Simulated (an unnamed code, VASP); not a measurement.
# Cross-check of SnS between VASP and the unnamed code

Wanted: the spread between two codes on one cell, functional and k mesh. Of the first pair: The structure shown is the start of the unnamed-code relaxation below; VASP solves that cell, so the two are compared at the walk's first step.

Program: the unnamed code. Level of theory: plane waves, with VASP 6.6.1 beside it; PBE with D3(BJ). Results are calculated unless marked as measured.

## (1) The structure

Symmetry: Pnma, No. 62, orthorhombic system. Conventional cell: a = 11.372 Å, b = 4.079 Å, c = 4.210 Å, α = 90.00°, β = 90.00°, γ = 90.00°. Nearest to S lie 5 Sn at 2.66 to 3.20 Å. Nearest to Sn lie 5 S at 2.66 to 3.20 Å. Farther neighbours and most contacts between anions are not listed.

As a file:

```cif
data_structure
_symmetry_space_group_name_H-M 'Pnma'
_symmetry_Int_Tables_number 62
_cell_length_a 11.3718
_cell_length_b 4.0789
_cell_length_c 4.2097
_cell_angle_alpha 90.000
_cell_angle_beta 90.000
_cell_angle_gamma 90.000
_cell_volume 195.26
loop_
_atom_site_label
_atom_site_type_symbol
_atom_site_symmetry_multiplicity
_atom_site_Wyckoff_symbol
_atom_site_fract_x
_atom_site_fract_y
_atom_site_fract_z
_atom_site_occupancy
S1 S 4 c 0.85200 0.75000 0.47677 1
Sn1 Sn 4 c 0.11970 0.75000 0.10487 1
```

## (2) the unnamed code: relaxation, PBE with D3(BJ)

The unnamed code runs on its PAW soft_1 files.

The two programs are compared at the cell with which this relaxation starts, whose forces are those of its first step.

Input file input.yaml:

```yaml
crystal:
  lattice:
    - [11.3718174127, 0.0, 0.0]
    - [0.0, 4.0788805184, 0.0]
    - [0.0, 0.0, 4.2096872202]
  atoms:
    - { symbol: S, position: [0.8520034034, 0.25, 0.4767736123] }
    - { symbol: S, position: [0.6479965966, 0.75, 0.9767736123] }
    - { symbol: S, position: [0.3520034034, 0.25, 0.0232263877] }
    - { symbol: S, position: [0.1479965966, 0.75, 0.5232263877] }
    - { symbol: Sn, position: [0.1196998077, 0.25, 0.1048669623] }
    - { symbol: Sn, position: [0.3803001923, 0.75, 0.6048669623] }
    - { symbol: Sn, position: [0.6196998077, 0.25, 0.3951330377] }
    - { symbol: Sn, position: [0.8803001923, 0.75, 0.8951330377] }
kpoints:
  mp_grid: { grid: [4, 16, 16] }
hamiltonian:
  xc: pbe
  dispersion: d3bj
  pseudopotentials: { kind: paw, paw: { folder: soft_1 } }
scf:
  occupations: { method: gaussian, width: 0.02 }
output:
  forces: true
  stress: true
  eigenvalues: true
relax:
  adjacent_minimum: "off"
  f_tol: 0.001
  max_steps: 60
  cell: { stress_tol: 0.01, fix: [a, b, gamma] }
```

Started as:

```
dft run input.yaml --threads 8 --pin off --max-ram 16384MiB --backend cpu --events-out ev --progress --plain --runs-dir out
```

Numbers of over 12 decimals in the logs are rounded to 6 here.

The program printed:

```text
Engine: dft, aarch64-unknown-linux-gnu
Pseudopotentials: kind: paw
Pseudopotential: S, paw, valence charge 6, recommended cutoff 420 eV (normal), soft_1/S.paw
Pseudopotential: Sn, paw, valence charge 14, recommended cutoff 420 eV (normal), soft_1/Sn.paw
Functional definition: PBE
  parameter kappa = 0.804
  parameter beta = 0.066725
  exchange = pbe_x(kappa = kappa, mu = beta*pi^2/3)
  correlation = pbe_c(beta = beta)
Crystal: 8 atoms, lattice volume = 195.263 Å³
Basis set: ecut = 420 eV, 3825 PW (Γ), exchange–correlation on 160×60×60 points (8 copies of the dense FFT grid, shifted against one another)
Bands: 48, of which v1, the nominal top of the filled ones, is band 40 counted from 1 (39 counted from 0)
Symmetry: 8 space group operations
Space group: Pnma (ITA 62), of the structure as read, at distance tolerance 5.8e-5 Å
k-points: 243 of 1024
Non-local potential: S, projectors of the file, l = 0: 2, l = 1: 2, l = 2: 1
Non-local potential: Sn, projectors of the file, l = 0: 2, l = 1: 2, l = 2: 2, l = 3: 1
PAW form: soft (Blöchl's): semilocal exchange-correlation on the pseudo side does not see the compensation charge
PAW one-centre angular grid: S, 110 points (default); XC on 64 Gauss nodes
PAW one-centre angular grid: Sn, 590 points (default); XC on 64 Gauss nodes
Initial density: superposition of atomic densities (chi_scale 0.1, normalization cell, long waves kept (reshape's long-wave potential 0.02 eV rms))
Initial wavefunctions: pseudopotential atomic-orbital guess
Functional: x = pbe(κ = 0.804, μ = 0.219515), c = pbe(β = 0.066725)
SCF iter   1: F=—  HF=-27711.945255 eV  |F-HF|=—  |Δ(HF+E_count)|=         —  Δρ=2.31e-2  dr2=1.26e0  ethr=3.10e-3  ⟨swp⟩=7.4  Hψ=49099  notcnv=0
preconditioner: auto → Resta (q_TF=auto, 2.351 Å⁻¹)  ε∞=3.1  [insulator: Δε(μ)=0.890 eV  Ē_g=16.290 eV  σ=0.020 eV  W_gap=1.00  n_scr=48 (ndim 8)  ℏωp=23.8 eV  f_vac=0.000  D(μ)=0.00/eV (n_scr^D=0)  ε∞_Penn≈3.1]
SCF iter   2: F=—  HF=-27711.701951 eV  |F-HF|=—  |Δ(HF+E_count)|=   2.43e-1  Δρ=1.18e-2  dr2=2.44e-1  ethr=1.58e-3  ⟨swp⟩=3.0  Hψ=22918  notcnv=0  defer=721
SCF iter   3: F=—  HF=-27711.697102 eV  |F-HF|=—  |Δ(HF+E_count)|=   4.85e-3  Δρ=3.20e-3  dr2=1.82e-2  ethr=3.04e-4  ⟨swp⟩=3.0  Hψ=21346  notcnv=0  defer=721
SCF iter   4: F=—  HF=-27711.701960 eV  |F-HF|=—  |Δ(HF+E_count)|=   4.86e-3  Δρ=5.08e-4  dr2=6.84e-4  ethr=2.27e-5  ⟨swp⟩=2.0  Hψ=15070  notcnv=0  defer=721
SCF iter   5: F=—  HF=-27711.702271 eV  |F-HF|=—  |Δ(HF+E_count)|=   3.11e-4  Δρ=2.10e-4  dr2=9.07e-5  ethr=8.55e-7  ⟨swp⟩=3.0  Hψ=21262  notcnv=0  defer=721
SCF iter   6: F=—  HF=-27711.702352 eV  |F-HF|=—  |Δ(HF+E_count)|=   8.07e-5  Δρ=5.06e-5  dr2=6.27e-6  ethr=1.13e-7  ⟨swp⟩=2.0  Hψ=16442  notcnv=0  defer=721
SCF iter   7: F=—  HF=-27711.702358 eV  |F-HF|=—  |Δ(HF+E_count)|=   5.92e-6  Δρ=8.41e-6  dr2=1.31e-7  ethr=7.84e-9  ⟨swp⟩=3.0  Hψ=20692  notcnv=0  defer=721
SCF iter   8: F=-27711.702358 eV  HF=-27711.702358 eV  |F-HF|=5.75e-9  |Δ(HF+E_count)|=   2.27e-7  Δρ=3.36e-6  dr2=2.43e-8  ethr=1.25e-10  ⟨swp⟩=13.0  Hψ=60108  notcnv=0
SCF 1 converged in 8 iterations: F = -27711.702358 eV  dr2 = 2.43e-8
  greatest PAW one-centre occupation: 0.992 electrons in one spin orbital (limit 2), on the Sn atom at site 7 (counted from 0), in its partial waves of l = 2
relax step   1: F+E_penalty+E_count = -27711.70235773 eV  Δ(F+E_penalty+E_count) = +0.000e0 eV  max|allowed force component| = 1.172e-1 eV/Å  Δτ_max = 0.0000 Å  P = -1.472 GPa  Ω = 195.263 Å³  fix = [a, b, gamma]  reactions: a -1.959, b -1.699 GPa  (8 SCF iters, dr2 threshold 1.00e-7 eV, accepted)
[...]
relax step   6: F+E_penalty+E_count = -27711.71213600 eV  Δ(F+E_penalty+E_count) = -3.228e-4 eV  max|allowed force component| = 7.067e-3 eV/Å  Δτ_max = 0.0072 Å  P = -0.651 GPa  Ω = 192.813 Å³  energy of the carried Pulay correction = +2.104e-4 eV  fix = [a, b, gamma]  reactions: a -1.011, b -1.023 GPa  (9 SCF iters, accepted)
[...]
relax step   7: F+E_penalty+E_count = -27711.71221965 eV  Δ(F+E_penalty+E_count) = -8.365e-5 eV  max|allowed force component| = 4.449e-4 eV/Å  Δτ_max = 0.0030 Å  P = -0.698 GPa  Ω = 192.972 Å³  energy of the carried Pulay correction = +1.967e-4 eV  fix = [a, b, gamma]  reactions: a -1.013, b -1.079 GPa  (4 SCF iters, dr2 threshold 1.71e-8 eV, accepted)
[...]
relax step   8: F+E_penalty+E_count = -27711.71203042 eV  Δ(F+E_penalty+E_count) = +1.892e-4 eV  max|allowed force component| = 4.128e-4 eV/Å  Δτ_max = 0.0000 Å  P = -0.698 GPa  Ω = 192.972 Å³  fix = [a, b, gamma]  reactions: a -1.013, b -1.080 GPa  stress off target by 1.24e-3 GPa on what of the cell is left free  SCF on the basis re-selected at this cell (its energy is not comparable with the rows above)  (6 SCF iters)
basis re-selected at this cell: Δ(F+E_penalty+E_count) = +1.892e-4 eV, ΔP = -0.000 GPa vs the last step (what re-selecting the basis moved, of the pressure what is left beyond the Pulay correction that the steps carried, after the strain that the cell walked since its last selection, with what the two solves' SCF thresholds leave and, on support functions, any second-order correction that the steps lacked; it is no m [...]
SCF converged after 6 iterations
Free energy (F): -27711.712030 eV
Harris-Foulkes:  -27711.712030 eV  (|F-HF|=0.00e0)
Internal energy: -27711.712030 eV  (E = F + TS)
E sigma→0 (E₀):  -27711.712030 eV
Fermi energy:    8.692073 eV
--- Per-component energies (eV) ---
  E_band       = -398.048332
  E_kinetic    = 1086.366754
  E_local      = -4920.335561  (includes V_loc(G=0)·N_el)
  E_nonlocal   = 718.746637
  E_hartree    = 2345.911556
  E_xc         = -858.269067
  E_vxc        = -649.925152  (∫ρ·V_xc dr)
  E_paw        = -19906.815418  (= ΣΔE_a)
  E_vpaw       = -1324.725279  (= ΣTr[D̂ρ^β])
  E_aug_tail   = 0.001186  (compensation charges beyond the density's cutoff)
  E_ewald      = -6174.582548
  E_disp       = -2.735567  (pairwise vdW)
  E_smearing   = -0.000000  (= −TS)
  E_closure    = -0.000000  (closes the sum)
  Σ components = -27711.712030   (vs F -27711.712030, Δ=0.00e0)
--- Forces (eV/Å), atoms counted from 1 ---
  atom   1  S     -0.00012322    -0.00000000     0.00038041
  atom   2  S      0.00012322    -0.00000000     0.00038041
  atom   3  S     -0.00012322     0.00000000    -0.00038041
  atom   4  S      0.00012322     0.00000000    -0.00038041
  atom   5  Sn     0.00041284    -0.00000000     0.00010457
  atom   6  Sn    -0.00041284    -0.00000000     0.00010457
  atom   7  Sn     0.00041284     0.00000000    -0.00010457
  atom   8  Sn    -0.00041284     0.00000000    -0.00010457
  max |Σ_I F_I| component: 0.00e0 eV/Å
--- Stress (GPa, compression-positive) ---
       -1.012660       0.000000       0.000000
        0.000000      -1.079732      -0.000000
        0.000000      -0.000000      -0.001236
  P = ⅓ Tr σ = -0.6979 GPa (-6.979 kbar)
--- Band table (eV; the first three rows and the last of 243) ---
  k-point 0: bands = [... 36 lower, 6.3582, 6.8384, 7.6973, 7.7476, 9.0310, 11.5239, 11.5576, 11.6827, ... 4 higher]
  k-point 1: bands = [... 36 lower, 6.3570, 6.9657, 7.6491, 7.7551, 9.0514, 11.4188, 11.5525, 11.6237, ... 4 higher]
  k-point 2: bands = [... 36 lower, 6.4964, 7.2462, 7.5320, 7.7410, 9.1303, 10.9305, 11.6151, 11.6423, ... 4 higher]
  k-point 242: bands = [... 36 lower, 6.5724, 6.5724, 6.5724, 6.5724, 10.9862, 10.9862, 10.9862, 10.9862, ... 4 higher]
--- Relaxed structure (7 steps of the walk, 5 accepted, 1 SCFs on fresh bases) ---
  F+E_penalty+E_count = -27711.71203042 eV   max|allowed force component| = 4.128e-4 eV/Å   (the final SCF, on the basis selected at the relaxed cell)
  cell:  # Å, volume = 192.9724 Å³
    - [11.3718174127, 0, 0]
    - [0, 4.0788805184, 0]
    - [0, 0, 4.160296]
  atoms:
    - { symbol: S, position: [0.850997, 0.25, 0.478712] }
    - { symbol: S, position: [0.649003, 0.75, 0.978712] }
    - { symbol: S, position: [0.350997, 0.25, 0.021288] }
    - { symbol: S, position: [0.149003, 0.75, 0.521288] }
    - { symbol: Sn, position: [0.121048, 0.25, 0.097237] }
    - { symbol: Sn, position: [0.378952, 0.75, 0.597237] }
    - { symbol: Sn, position: [0.621048, 0.25, 0.402763] }
    - { symbol: Sn, position: [0.878952, 0.75, 0.902763] }
```

Run time: 2.7 min. Hardware: 8 threads of Arm Neoverse V1, shared host; peak memory 1.8 GiB.

## (3) VASP: single point, PBE with D3(BJ), start cell, pair 1

The same cell, functional, mesh and smearing now go to VASP, with its own data sets.

Lines of VASP's logs that name or quote its potential files are left out.

Input file INCAR:

```
SYSTEM = SnS
PREC = Accurate
ENCUT = 400
EDIFF = 1E-06
NELM = 120
ISMEAR = 0
SIGMA = 0.02
LREAL = .FALSE.
ALGO = Normal
GGA = PE
IVDW = 12
NBANDS = 49
LORBIT = 11
LWAVE = .FALSE.
LCHARG = .FALSE.
ISIF = 2
LASPH = .TRUE.
GGA_COMPAT = .FALSE.
EFERMI = MIDGAP
KPAR = 2
```

Input file POSCAR:

```
SnS
1.0
   11.3718170000      0.0000000000      0.0000000000
    0.0000000000      4.0788810000      0.0000000000
    0.0000000000      0.0000000000      4.2096870000
S Sn
4 4
Direct
    0.8520034221      0.2499999387      0.4767736889
    0.6479966218      0.7499998161      0.9767735701
    0.3520033782      0.2499999387      0.0232264299
    0.1479965779      0.7499998161      0.5232263111
    0.1196997806      0.2499999387      0.1048669414
    0.3803001754      0.7499998161      0.6048670602
    0.6196998246      0.2499999387      0.3951329398
    0.8803002194      0.7499998161      0.8951330586
```

Input file KPOINTS:

```
Automatic mesh
0
Gamma
4 16 16
0 0 0
```

Potentials, in the order of the species: S and Sn_d (PBE family, release 64).

Started as:

```
mpirun -np 2 vasp_std
```

The program printed:

```text
[banner, memory and clock lines left out]
running    2 mpi-ranks, on    1 nodes
 distrk:  each k-point on    1 cores,    2 groups
 distr:  one band on    1 cores,    1 groups

 POSCAR found type information on POSCAR S Sn
 POSCAR found :  2 types and       8 ions
 LDA part: xc-table for (Slater+PW92), standard interpolation
 POSCAR, INCAR and KPOINTS ok, starting setup
 FFT: planning ... GRIDC
 FFT: planning ... GRID_SOFT
 FFT: planning ... GRID
 WAVECAR not read
 entering main loop
       N       E                     dE             d eps       ncg     rms          rms(c)
DAV:   1     0.819566820212E+03    0.81957E+03   -0.32221E+04 25388   0.187E+03
DAV:   2     0.106039332994E+03   -0.71353E+03   -0.69111E+03 23958   0.550E+02
DAV:   3    -0.273503708799E+02   -0.13339E+03   -0.12734E+03 28772   0.195E+02
DAV:   4    -0.364044369590E+02   -0.90541E+01   -0.89132E+01 28182   0.525E+01
DAV:   5    -0.367680250067E+02   -0.36359E+00   -0.36278E+00 29428   0.107E+01    0.113E+01
DAV:   6    -0.353896620451E+02    0.13784E+01   -0.30063E+00 33093   0.814E+00    0.758E+00
DAV:   7    -0.354100522829E+02   -0.20390E-01   -0.99471E-01 30659   0.336E+00    0.288E+00
DAV:   8    -0.354023994852E+02    0.76528E-02   -0.10554E-01 31975   0.197E+00    0.458E-01
DAV:   9    -0.354021534138E+02    0.24607E-03   -0.13988E-02 30255   0.723E-01    0.156E-01
DAV:  10    -0.354023775749E+02   -0.22416E-03   -0.12491E-03 29632   0.166E-01    0.104E-01
DAV:  11    -0.354025088945E+02   -0.13132E-03   -0.46634E-04 31774   0.119E-01    0.322E-02
DAV:  12    -0.354024868120E+02    0.22082E-04   -0.84158E-05 31130   0.485E-02    0.131E-02
DAV:  13    -0.354024892974E+02   -0.24854E-05   -0.11161E-05 23690   0.135E-02    0.514E-03
DAV:  14    -0.354024894123E+02   -0.11480E-06   -0.71398E-07 17306   0.577E-03
   1 F= -.38105020E+02 E0= -.38105020E+02  d E =-.292592-159
```

[end of part 1 of 2]

[Lines on the potential files, build, host, timing and source positions are cut from VASP's logs without a mark.]

[Logs are printed without paths, hosts, clocks, repeated set-up lines and the standing remarks that a program may print on its own settings, such as how far it seeks lower states.]

[Hosts, paths, dates, database ids (printed as entryN), source tags and the programs' standing remarks are cut or masked in the printed files.]

[VASP runs that did not converge can be left out without a line of their own.]
